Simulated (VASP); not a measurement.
A run of VASP 6.6.1:

Contents of INCAR:

```
SYSTEM = Sr
  GGA = PE
  PREC = Accurate
  ENCUT = 230
  EDIFF = 1E-7
  ALGO = Normal
  LREAL = .FALSE.
  LASPH = .TRUE.
  ISMEAR = 1
  SIGMA = 0.15
  ISYM = 0
  LWAVE = .FALSE.
  LCHARG = .FALSE.
  IBRION = 0
  SMASS = -2
  POTIM = 1
  NSW = 9
  NELMIN = 4
  KPAR = 2
```

Contents of KPOINTS:

```
Automatic mesh
0
Gamma
  5 5 3
  0 0 0
```

POSCAR

```
Sr
1.0
    3.0423500000      3.0423500000      0.0000000000
   -3.0423500000      3.0423500000      0.0000000000
    0.0000000000      0.0000000000      6.0847000000
Sr
2
Direct
   -0.0065738656      0.0065738656      0.0000000000
    0.5065738656      0.4934261344      0.5000000000

    0.0100000000   0.0000000000   0.0000000000
   -0.0100000000   0.0000000000   0.0000000000
```

Potentials or basis: VASP PAW PBE potentials, release 64 (Sr_sv).

Command:

```console
$ cat potpaw_PBE.64/Sr_sv/POTCAR > POTCAR
$ mpirun -np 2 vasp_std > vasp.out
```

Hardware: 2 MPI ranks on Intel(R) Xeon(R) Platinum 8259CL CPU @ 2.50GHz (Skylake/Cascade Lake), on a shared host.

Question: Estimate the wall time of this run.

Answer: Run time: 28 s on 2 MPI ranks on Intel(R) Xeon(R) Platinum 8259CL CPU @ 2.50GHz (Skylake/Cascade Lake), with other jobs on the host, peak memory 0.16 GiB a rank. Counts: scf iterations 48, k points 38, ion steps 9.
